Rocksalt tantalum nitride is a metallic nitride used in diffusion barriers under copper wiring and in thin-film resistors. Its one lattice constant fixes the Ta–N distance, and with it the geometry on which calculated bands and defects rest. RPBE misses it by the most, making the cell edge 1.2 to 1.3 % too long.

The reference values come from "Mechanism and control of the metal-to-insulator transition in rocksalt tantalum nitride" (2002, doi:10.1103/PhysRevB.65.245110), which measured the film and took the crystal value from earlier work.

```
quantity, as the paper describes it                                            measured                      unit  conditions  method                                                                                              source
a: cubic lattice constant from the (111) Bragg peak, near-stoichiometric film  4.39 (printed as 0.439 nm)    Å     –           X-ray diffraction; metallic sputtered film, (111) oriented, grown at low nitrogen partial pressure  this paper
a: cubic lattice constant of stoichiometric TaN, earlier experiment            4.385 (printed as 0.4385 nm)  Å     –           –; literature value for stoichiometric TaN                                                          earlier work, as cited there
```

The calculations, made with VASP 6.6.1, vary mainly the functional. LDA is expected to bind too tightly, PBE somewhat too weakly and RPBE more weakly still. PBEsol and AM05 were designed with the lattices of solids in mind, r2SCAN adds the kinetic-energy density at a higher price, and D3(BJ) adds pairwise attraction to PBE. Formation energies, which need matching runs of the elements at each level, lie outside this comparison.

```
quantity                                                                level                       computed  measured     computed − measured
Lattice constant a (film); Lattice constant a (literature crystal) (Å)  PBE, coarse k mesh, 300 eV  4.414     4.39; 4.385  +0.024 (+0.6 %); +0.029 (+0.7 %)
                                                                        LDA                         4.356                  −0.034 (−0.8 %); −0.029 (−0.7 %)
                                                                        PBE                         4.420                  +0.030 (+0.7 %); +0.035 (+0.8 %)
                                                                        PBE+D3(BJ)                  4.388                  −0.002 (0.0 %); +0.003 (+0.1 %)
                                                                        PBEsol                      4.379                  −0.011 (−0.2 %); −0.006 (−0.1 %)
                                                                        r2SCAN                      4.405                  +0.015 (+0.3 %); +0.020 (+0.4 %)
                                                                        RPBE                        4.441                  +0.051 (+1.2 %); +0.056 (+1.3 %)
                                                                        AM05                        4.371                  −0.019 (−0.4 %); −0.014 (−0.3 %)
```

Settings are the first suspect. Halving the mesh and the cutoff, with the N_s dataset for nitrogen, shifts the PBE result by only 0.006 Å. Three changes at once may partly cancel, so the coarse run's smaller error is no merit. All other levels share one mesh and cutoff. With the datasets also unchanged, going from AM05 to RPBE lengthens the edge by 0.070 Å, which shows how strongly the functional alone acts.

The LDA relaxation shows how such a number is obtained. `ISIF = 3` frees the cell as well as the atoms, and the smearing chosen with `ISMEAR = 1` suits a metal. In the output, the relaxation reports that it reached the required accuracy, the external pressure is only 0.06 kB, and the component 2.178 Å of the final lattice vectors is half the cubic edge.

Input:

```
=== INCAR ===
PREC     = Accurate       # precision mode
ENCUT    = 600            # plane-wave cutoff, eV
EDIFF    = 1E-7           # SCF threshold, eV
ISMEAR   = 1              # smearing method
SIGMA    = 0.1            # smearing width, eV
LREAL    = F              # projectors in reciprocal space
LASPH    = T              # aspherical terms in the spheres
NELM     = 80             # most SCF steps
ALGO     = Normal         # electronic algorithm
ISIF     = 3              # what is computed and relaxed
LWAVE    = F              # write WAVECAR
LCHARG   = F              # write CHGCAR
IBRION   = 2              # ionic algorithm
NSW      = 90             # ionic steps
EDIFFG   = -0.005         # ionic threshold
=== KPOINTS ===
regular mesh
0
Gamma
  14 14 14
=== POSCAR ===
TaN
1.0
   -0.0000000000      2.1781333641      2.1781333641
    2.1781333641      0.0000000000      2.1781333641
    2.1781333641      2.1781333641     -0.0000000000
  Ta              N
     1     1
Direct
     0.5000000000000000    0.5000000000000000    0.5000000000000000
     0.0000000000000000    0.0000000000000000    0.0000000000000000
=== PAW datasets ===
Ta_pv N (LDA set)
[the cell comes from an earlier relaxation]
```

Run as:

```
mpirun -np 1 vasp_std > vasp.out
```

Printed output ([...] marks what is left out):

```
--- OSZICAR ---
   1 F= -.24147570E+02 E0= -.24147558E+02  d E =-.241476E+02
   2 F= -.24147562E+02 E0= -.24147551E+02  d E =0.737410E-05
   3 F= -.24147571E+02 E0= -.24147559E+02  d E =-.118395E-05
--- OUTCAR ---
The static configuration has the point symmetry O_h .
 Subroutine INISYM returns: Found 48 space group operations
 Found    104 irreducible k-points:
   k-points           NKPTS =    104   k-points in BZ     NKDIM =    104   number of bands    NBANDS=     12
[...]
  in kB        0.0620482      0.0620482      0.0620482      0.0000000     -0.0000000      0.0000000
  external PRESSURE =       0.0620482 kB  Pullay stress =       0.0000000 kB
[...]
 VOLUME and BASIS-vectors are now :
  energy-cutoff  :      600.00
  volume of cell :       20.66
      direct lattice vectors                 reciprocal lattice vectors
     0.000000000  2.177982095  2.177982095    -0.229570299  0.229570299  0.229570299
     2.177982095 -0.000000000  2.177982095     0.229570299 -0.229570299  0.229570299
     2.177982095  2.177982095 -0.000000000     0.229570299  0.229570299 -0.229570299
[...]
 POSITION                                       TOTAL-FORCE (eV/Angst)
      2.17798      2.17798      2.17798        -0.000000      0.000000     -0.000000
      0.00000      0.00000      0.00000         0.000000     -0.000000      0.000000
[...]
  FREE ENERGIE OF THE ION-ELECTRON SYSTEM (eV)
  free  energy   TOTEN  =       -24.1475708118 eV
  energy  without entropy=      -24.1475366960  energy(sigma->0) =      -24.14755944
[...]
 reached required accuracy - stopping structural energy minimisation
[...]
```

It took 34 s of wall time (33 s of CPU time) on 1 MPI rank of Intel Xeon Platinum 8488C (Sapphire Rapids), shared host; peak memory 0.17 GiB.

The two r2SCAN relaxations took nearly seven CPU minutes together, against about one for PBE on the same processor model, with 61 electronic iterations against 38. Every other level needed less than three.

LDA's error of −0.7 % against the crystal is not purely a property of LDA. The paper's own all-electron FLAPW calculation for defect-free rocksalt TaN, also in LDA (Hedin–Lundqvist), gives 0.437 nm, only 0.3 % below the crystal value. The gap of about 0.014 Å between the two LDA results may come from the frozen cores, the form of LDA or the paper's settings; which one remains open. A similar uncertainty in the other rows, whose frozen cores were all made with PBE, would blur the order of PBEsol, AM05 and PBE+D3(BJ).

Next comes the model. Its nuclei are static, whereas zero-point motion and room temperature should lengthen a stiff nitride by roughly 0.1 to 0.3 %. Including them would relieve LDA and AM05 but worsen RPBE, PBE and r2SCAN. Spin–orbit coupling is absent too; its effect on the edge is expected to be small, perhaps 0.1 %. The near-perfect PBE+D3(BJ) value deserves caution: in a metal, screening weakens the case for pairwise dispersion, so the added attraction probably offsets PBE's weak binding.

The experiment has its own weak points. The film's lattice constant rests on a single broad peak, and neither measured value is given with an error. The film called near-stoichiometric is in fact tantalum-rich, Ta1.12N. The paper's LDA calculations find that nitrogen vacancies, the favoured defect under such conditions, shrink the volume by 0.85 % at one vacancy per 8-atom cell. That is about 0.3 % in length, and the film's composition implies fewer vacancies, so they cannot account for RPBE's excess. The quoted peak at 35.5° would, with copper radiation, correspond to nearer 0.438 nm, which would enlarge that excess slightly.

Film stress could matter more. A nitrogen-rich film in the same study has a lattice constant of about 0.450 nm, which the authors attribute to tensile stress in grain-boundary regions. That shift exceeds the whole spread of the calculations. For the metallic film, however, the close match with the separate crystal value argues against a distortion of that size.

The crystal value is not beyond question either. As recalled, reported edges for rocksalt TaN run from roughly 4.3 to 4.4 Å, depending on composition and preparation. A reference at the lower end would make even LDA too long, so a crystal of known composition, measured at a known temperature, would test the smaller errors.

Against both measured values RPBE clearly overestimates the cell and PBE does so more mildly, while LDA falls short by about as much as PBE overshoots. The functional is the likeliest main cause. PBEsol, AM05, PBE+D3(BJ) and r2SCAN all come within about 0.5 %, too close for these two measurements to rank them.
